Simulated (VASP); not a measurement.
# MnRh (Pm-3m) in VASP: a series of runs, part 2 of 2

VASP 6.6.1.

## 3. Single point, PBEsol (10.83 Å³/atom)

This run uses another cell than the first one, of 10.83 Å³/atom.

Input file INCAR:

```
SYSTEM = MnRh
ALGO     = Normal         ! electronic algorithm
EDIFF    = 1E-7           ! SCF threshold, eV
ENCUT    = 520            ! plane-wave cutoff, eV
GGA      = PS             ! functional
ISIF     = 2              ! what is computed and relaxed
ISMEAR   = 0              ! smearing method
LASPH    = .TRUE.         ! aspherical terms in the spheres
LCHARG   = .TRUE.         ! write CHGCAR
LELF     = .TRUE.         ! ELF
LREAL    = .FALSE.        ! projectors in reciprocal space
LVHAR    = .TRUE.       
LWAVE    = .FALSE.        ! write WAVECAR
NBANDS   = 21             ! bands
NELM     = 60             ! most SCF steps
PREC     = Accurate       ! precision mode
SIGMA    = 0.15           ! smearing width, eV
```

Input file KPOINTS:

```
k-points
0
G
  16 16 16
  0 0 0
```

Input file POSCAR:

```
MnRh
1.0
    2.7877011592      0.0000000000      0.0000000000
    0.0000000000      2.7877011592      0.0000000000
    0.0000000000      0.0000000000      2.7877011592
Mn Rh
1 1
Direct
    0.0000000000      0.0000000000      0.0000000000
    0.5000000000      0.5000000000      0.5000000000
```

Potentials or basis: VASP PAW PBE potentials, release 64 (Mn_pv, Rh_pv).

Started as:

```
cat potpaw_PBE.64/Mn_pv/POTCAR potpaw_PBE.64/Rh_pv/POTCAR > POTCAR
mpirun -np 1 vasp_std > vasp.out
```

OUTCAR:

```text
SYSTEM = MnRh
   EDIFF = 1E-7
   ENCUT = 520
   GGA = PS
   ISIF = 2
   ISMEAR = 0
   LASPH = .TRUE.
   LREAL = .FALSE.
   NELM = 60
   PREC = Accurate

 ion  position               nearest neighbor table
   1  0.000  0.000  0.000-   2 2.41   2 2.41   2 2.41   2 2.41   2 2.41   2 2.41   2 2.41   2 2.41

   2  0.500  0.500  0.500-   1 2.41   1 2.41   1 2.41   1 2.41   1 2.41   1 2.41   1 2.41   1 2.41

  LATTYP: Found a simple cubic cell.
 ALAT       =     2.7877011592

  Lattice vectors:

 A1 = (   2.7877011592,   0.0000000000,   0.0000000000)
 A2 = (   0.0000000000,   2.7877011592,   0.0000000000)
 A3 = (   0.0000000000,   0.0000000000,   2.7877011592)

Analysis of symmetry for initial positions (statically):
=====================================================================
 Subroutine PRICEL returns:
 Original cell was already a primitive cell.

 Routine SETGRP: Setting up the symmetry group for a
 simple cubic supercell.

 Subroutine GETGRP returns: Found 48 space group operations
 (whereof 48 operations were pure point group operations)
 out of a pool of 48 trial point group operations.

The static configuration has the point symmetry O_h .

Analysis of symmetry for dynamics (positions and initial velocities):
=====================================================================
 Subroutine PRICEL returns:
 Original cell was already a primitive cell.

 Routine SETGRP: Setting up the symmetry group for a
 simple cubic supercell.

 Subroutine GETGRP returns: Found 48 space group operations
 (whereof 48 operations were pure point group operations)
 out of a pool of 48 trial point group operations.

The dynamic configuration has the point symmetry O_h .

 Subroutine INISYM returns: Found 48 space group operations
 (whereof 48 operations are pure point group operations),
 and found     1 'primitive' translations
[... 102 lines left out ...]
   ISYM   =      2    0-nonsym 1-usesym 2-fastsym
   POTIM  = 0.5000    time-step for ionic-motion
   TEBEG  =    0.0;   TEEND  =   0.0 temperature during run
   PSTRESS=    0.0 pullay stress
   NELECT =      28.0000    total number of electrons
   NUPDOWN=      -1.0000    fix difference up-down
   EMIN   =  10.00;   EMAX   =-10.00  energy-range for DOS
   EFERMI =   0.00;   METHOD = LEGACY
   ISMEAR =     0;   SIGMA  =   0.15  broadening in eV -4-tet -1-fermi 0-gaus
   EFERMI_NEDOS =   21; number of points for ismear=-14 and -15
   IALGO  =     38    algorithm
   IMIX   =      4    mixing-type and parameters
     AMIX     =   0.40;   BMIX     =  1.00
     AMIX_MAG =   1.60;   BMIX_MAG =  1.00
  volume/ion in A,a.u.               =      10.83        73.10
  Fermi-wavevector in a.u.,A,eV,Ry     =   1.783260  3.369872 43.266739  3.180016
  Thomas-Fermi vector in A             =   2.847483
   LORBIT       =      0    0 simple, 1 ext, 2 COOP (PROOUT), +10 PAW based schemes
   GGA     = PS    functional components
   LHFCALC =     F    Hartree Fock is set to
   AEXX    =    0.0000 exact exchange contribution
   IVDW    =     0    specifies the selected vdW correction
   LEPSILON=     F    determine dielectric tensor
   LRPA    =     F    only Hartree local field effects (RPA)
 non-spin polarized calculation
 Gauss-broadening in eV      SIGMA  =   0.15
  energy-cutoff  :      520.00
  volume of cell :       21.66
 maximum number of plane-waves:       624
 NGX is ok and might be reduce to    24
   NGX = 11   NGY = 11   NGZ = 11

 number of electron      28.0000007 magnetization

 Free energy of the ion-electron system (eV)
  ---------------------------------------------------
  ext. energy  EPLUGINS =         0.00000000
  ---------------------------------------------------
  free energy    TOTEN  =       -16.71016327 eV

  energy without entropy =      -16.65632728  energy(sigma->0) =      -16.68324527

 E-fermi :  13.6200     XC(G=0): -14.9839

 val. band max:       13.6121296844   @ k =   0.1875   0.1875   0.0625
 cond. band min:      13.6205256052   @ k =   0.5000   0.3750   0.1250
 fundamental gap:      0.0083959207
 Fermi energy:        13.6200295185

 k-point     1 :       0.0000    0.0000    0.0000
  band No.  band energies     occupation
      1     -34.4941      2.00000
      2     -34.4941      2.00000
      3     -34.4941      2.00000
      4     -33.3321      2.00000
      5     -33.3321      2.00000
      6     -33.3321      2.00000
[... 565 lines left out ...]
     20      29.8971      0.00000
     21      31.3703      0.00000

 [... further k-points ...]
[... 5 lines left out ...]
  --------------------------------------------------------------------------------------
  -------------------------------------------------------------------------------------
  Total        6.3856235      6.3856235      6.3856235      0.0000000     -0.0000000      0.0000000
  in kB      472.2535673    472.2535673    472.2535673      0.0000000     -0.0000000      0.0000000
  external PRESSURE =     472.2535673 kB  Pullay stress =       0.0000000 kB

 VOLUME and BASIS-vectors are now :
 -----------------------------------------------------------------------------
  energy-cutoff  :      520.00
  volume of cell :       21.66
      direct lattice vectors                 reciprocal lattice vectors
     2.787701159  0.000000000  0.000000000     0.358718508  0.000000000  0.000000000
     0.000000000  2.787701159  0.000000000     0.000000000  0.358718508  0.000000000
     0.000000000  0.000000000  2.787701159     0.000000000  0.000000000  0.358718508

 POSITION                                       TOTAL-FORCE (eV/Angst)
 -----------------------------------------------------------------------------------
      0.00000      0.00000      0.00000         0.000000      0.000000      0.000000
      1.39385      1.39385      1.39385         0.000000      0.000000      0.000000
 -----------------------------------------------------------------------------------
    total drift:                                0.000000      0.000000     -0.000000

  FREE ENERGIE OF THE ION-ELECTRON SYSTEM (eV)
  ---------------------------------------------------
  free  energy   TOTEN  =       -16.7101632736 eV

  energy  without entropy=      -16.6563272753  energy(sigma->0) =      -16.68324527
```

stdout:

```text
POSCAR found type information on POSCAR MnRh
 POSCAR found :  2 types and       2 ions
 scaLAPACK will be used
 -----------------------------------------------------------------------------
|                                                                             |
|                                                                             |
|     You enforced a specific xc type in the INCAR file but a different       |
|     I HOPE YOU KNOW WHAT YOU ARE DOING!                                     |
|                                                                             |
 -----------------------------------------------------------------------------

 LDA part: xc-table for (Slater+PW92), standard interpolation
 POSCAR, INCAR and KPOINTS ok, starting setup
 FFT: planning ... GRIDC
 FFT: planning ... GRID_SOFT
 FFT: planning ... GRID
 WAVECAR not read
 entering main loop
```

Run time: 1.7 min. Hardware: 1 thread of Intel Xeon 8259CL, shared host; peak memory 0.2 GiB.

What came out:

```yaml
Free_energy: -16.7102 eV
Pressure: 47.2 GPa
Band_gap_on_the_k_mesh: zero (bands 14 and 15 overlap by 1.82 eV)
```

Levels at points of the mesh, in eV from the Fermi level:
| k point | band 10 | band 11 | band 12 | band 13 | band 14 | band 15 | band 16 | band 17 | band 18 | band 19 |
| --- | --- | --- | --- | --- | --- | --- | --- | --- | --- | --- |
| (0.00, 0.00, 0.00) | -2.98 | -2.98 | -2.98 | -0.05 | -0.05 | 1.62 | 1.62 | 1.62 | 10.48 | 10.48 |
| (0.50, 0.00, 0.00) | -3.18 | -3.18 | -2.68 | -1.54 | -1.15 | -1.15 | -0.19 | 1.76 | 1.79 | 16.76 |
| (0.50, 0.50, 0.00) | -4.86 | -0.24 | -0.23 | 0.11 | 0.66 | 0.80 | 0.80 | 2.14 | 2.14 | 10.25 |
| (0.50, 0.50, 0.50) | -2.80 | -2.80 | -2.80 | -0.12 | -0.12 | 0.72 | 0.72 | 10.32 | 10.32 | 10.32 |

Caveat: the cell stands under pressure; the PAW data sets were made with another functional, which shifts forces and pressure a little; the run has no spin polarisation.

## 4. Single point, PBEsol (11.66 Å³/atom)

This run uses another cell than the first one, of 11.66 Å³/atom.

Input file INCAR:

```
SYSTEM = MnRh
PREC = Accurate
ENCUT = 520
EDIFF = 1E-7
ISMEAR = 0
SIGMA = 0.15
LREAL = .FALSE.
LASPH = .TRUE.
NELM = 60
ALGO = Normal
ISIF = 2
LWAVE = .FALSE.
LCHARG = .FALSE.
GGA = PS
NBANDS = 21
```

Input file KPOINTS:

```
regular mesh
0
G
  16 16 16
  0 0 0
```

Input file POSCAR:

```
MnRh
1.0
    2.8574035476      0.0000000000      0.0000000000
    0.0000000000      2.8574035476      0.0000000000
    0.0000000000      0.0000000000      2.8574035476
Mn Rh
1 1
Direct
    0.0000000000      0.0000000000      0.0000000000
    0.5000000000      0.5000000000      0.5000000000
```

Potentials or basis: VASP PAW PBE potentials, release 64 (Mn_pv, Rh_pv).

Started as:

```
cat potpaw_PBE.64/Mn_pv/POTCAR potpaw_PBE.64/Rh_pv/POTCAR > POTCAR
mpirun -np 1 vasp_std > vasp.out
```

OUTCAR:

```text
SYSTEM = MnRh
   PREC = Accurate
   ENCUT = 520
   EDIFF = 1E-7
   ISMEAR = 0
   LREAL = .FALSE.
   LASPH = .TRUE.
   NELM = 60
   ISIF = 2
   GGA = PS

 ion  position               nearest neighbor table
   1  0.000  0.000  0.000-   2 2.47   2 2.47   2 2.47   2 2.47   2 2.47   2 2.47   2 2.47   2 2.47

   2  0.500  0.500  0.500-   1 2.47   1 2.47   1 2.47   1 2.47   1 2.47   1 2.47   1 2.47   1 2.47

  LATTYP: Found a simple cubic cell.
 ALAT       =     2.8574035476

  Lattice vectors:

 A1 = (   2.8574035476,   0.0000000000,   0.0000000000)
[... 764 lines left out ...]

  FORCE on cell =-STRESS in cart. coord.  units (eV):
  Direction    XX          YY          ZZ          XY          YZ          ZX
  --------------------------------------------------------------------------------------
  -------------------------------------------------------------------------------------
  Total        2.3790899      2.3790899      2.3790899     -0.0000000      0.0000000     -0.0000000
  in kB      163.3829372    163.3829372    163.3829372     -0.0000000      0.0000000     -0.0000000
  external PRESSURE =     163.3829372 kB  Pullay stress =       0.0000000 kB

 VOLUME and BASIS-vectors are now :
 -----------------------------------------------------------------------------
  energy-cutoff  :      520.00
  volume of cell :       23.33
      direct lattice vectors                 reciprocal lattice vectors
     2.857403548  0.000000000  0.000000000     0.349968068  0.000000000  0.000000000
     0.000000000  2.857403548  0.000000000     0.000000000  0.349968068  0.000000000
     0.000000000  0.000000000  2.857403548     0.000000000  0.000000000  0.349968068

 POSITION                                       TOTAL-FORCE (eV/Angst)
 -----------------------------------------------------------------------------------
      0.00000      0.00000      0.00000         0.000000      0.000000      0.000000
      1.42870      1.42870      1.42870         0.000000      0.000000      0.000000
 -----------------------------------------------------------------------------------
    total drift:                                0.000000      0.000000     -0.000000

  FREE ENERGIE OF THE ION-ELECTRON SYSTEM (eV)
  ---------------------------------------------------
  free  energy   TOTEN  =       -17.0312351630 eV

  energy  without entropy=      -16.9719439637  energy(sigma->0) =      -17.00158956
```

OSZICAR:

```text
N       E                     dE             d eps       ncg     rms          rms(c)
DAV:   1     0.287524459653E+03    0.28752E+03   -0.16955E+04  7058   0.172E+03
DAV:   2    -0.104622796178E+02   -0.29799E+03   -0.28694E+03  7005   0.472E+02
DAV:   3    -0.193940708292E+02   -0.89318E+01   -0.88248E+01  7670   0.929E+01
DAV:   4    -0.194775790109E+02   -0.83508E-01   -0.83490E-01  7884   0.898E+00
DAV:   5    -0.194790212666E+02   -0.14423E-02   -0.14422E-02  7885   0.122E+00    0.214E+01
DAV:   6    -0.243957203097E+02   -0.49167E+01   -0.65859E+01  7140   0.939E+01    0.325E+01
DAV:   7    -0.173700318992E+02    0.70257E+01   -0.60983E+01  7376   0.605E+01    0.689E+00
DAV:   8    -0.170483482416E+02    0.32168E+00   -0.10020E+00  7431   0.145E+01    0.147E+00
DAV:   9    -0.170328478259E+02    0.15500E-01   -0.53522E-02  8309   0.236E+00    0.438E-01
DAV:  10    -0.170316703607E+02    0.11775E-02   -0.48017E-03  7420   0.896E-01    0.262E-01
DAV:  11    -0.170312769054E+02    0.39346E-03   -0.26157E-03  8041   0.570E-01    0.922E-02
DAV:  12    -0.170312400723E+02    0.36833E-04   -0.23182E-04  8076   0.167E-01    0.213E-02
DAV:  13    -0.170312359655E+02    0.41067E-05   -0.90461E-06  8088   0.379E-02    0.760E-03
DAV:  14    -0.170312353824E+02    0.58317E-06   -0.75104E-07  7812   0.758E-03    0.394E-03
DAV:  15    -0.170312350978E+02    0.28458E-06   -0.20864E-07  4218   0.403E-03    0.116E-03
DAV:  16    -0.170312351630E+02   -0.65168E-07   -0.22237E-08  3840   0.202E-03
   1 F= -.17031235E+02 E0= -.17001590E+02  d E =-.592912E-01
```

stdout:

```text
POSCAR found type information on POSCAR MnRh
 POSCAR found :  2 types and       2 ions
 scaLAPACK will be used
 -----------------------------------------------------------------------------
|                                                                             |
|                                                                             |
|     You enforced a specific xc type in the INCAR file but a different       |
|     I HOPE YOU KNOW WHAT YOU ARE DOING!                                     |
|                                                                             |
 -----------------------------------------------------------------------------

 LDA part: xc-table for (Slater+PW92), standard interpolation
 POSCAR, INCAR and KPOINTS ok, starting setup
 FFT: planning ... GRIDC
 FFT: planning ... GRID_SOFT
 FFT: planning ... GRID
 WAVECAR not read
 entering main loop
```

Wall time 1.7 min (1 thread of Intel Xeon 8259CL, shared host); peak memory 0.2 GiB.

What came out:

* Free energy: -17.0312 eV
* Pressure: 16.3 GPa
* Band gap on the k mesh: zero (bands 14 and 15 overlap by 1.61 eV)

Caveat: the cell stands under pressure; the PAW data sets were made with another functional, which shifts forces and pressure a little; the run has no spin polarisation.

## 5. The runs side by side

```tsv
cell	gap on the mesh (eV)	pressure (GPa)
a = 2.714 Å, 2 atoms	none	93.1
a = 2.788 Å, 2 atoms	none	47.2
a = 2.857 Å, 2 atoms	none	16.3
```

Alike in all rows: task single point; level PBEsol; potentials or basis VASP PAW PBE potentials, release 64 (Mn_pv, Rh_pv); no spin polarisation; k mesh 16 × 16 × 16; cutoff (eV) 520; smearing gaussian 0.15 eV.

Caveats: the cell stands under pressure; the PAW data sets were made with another functional, which shifts forces and pressure a little; the run has no spin polarisation.

Absolute energies hang on the potentials; compare differences alone.
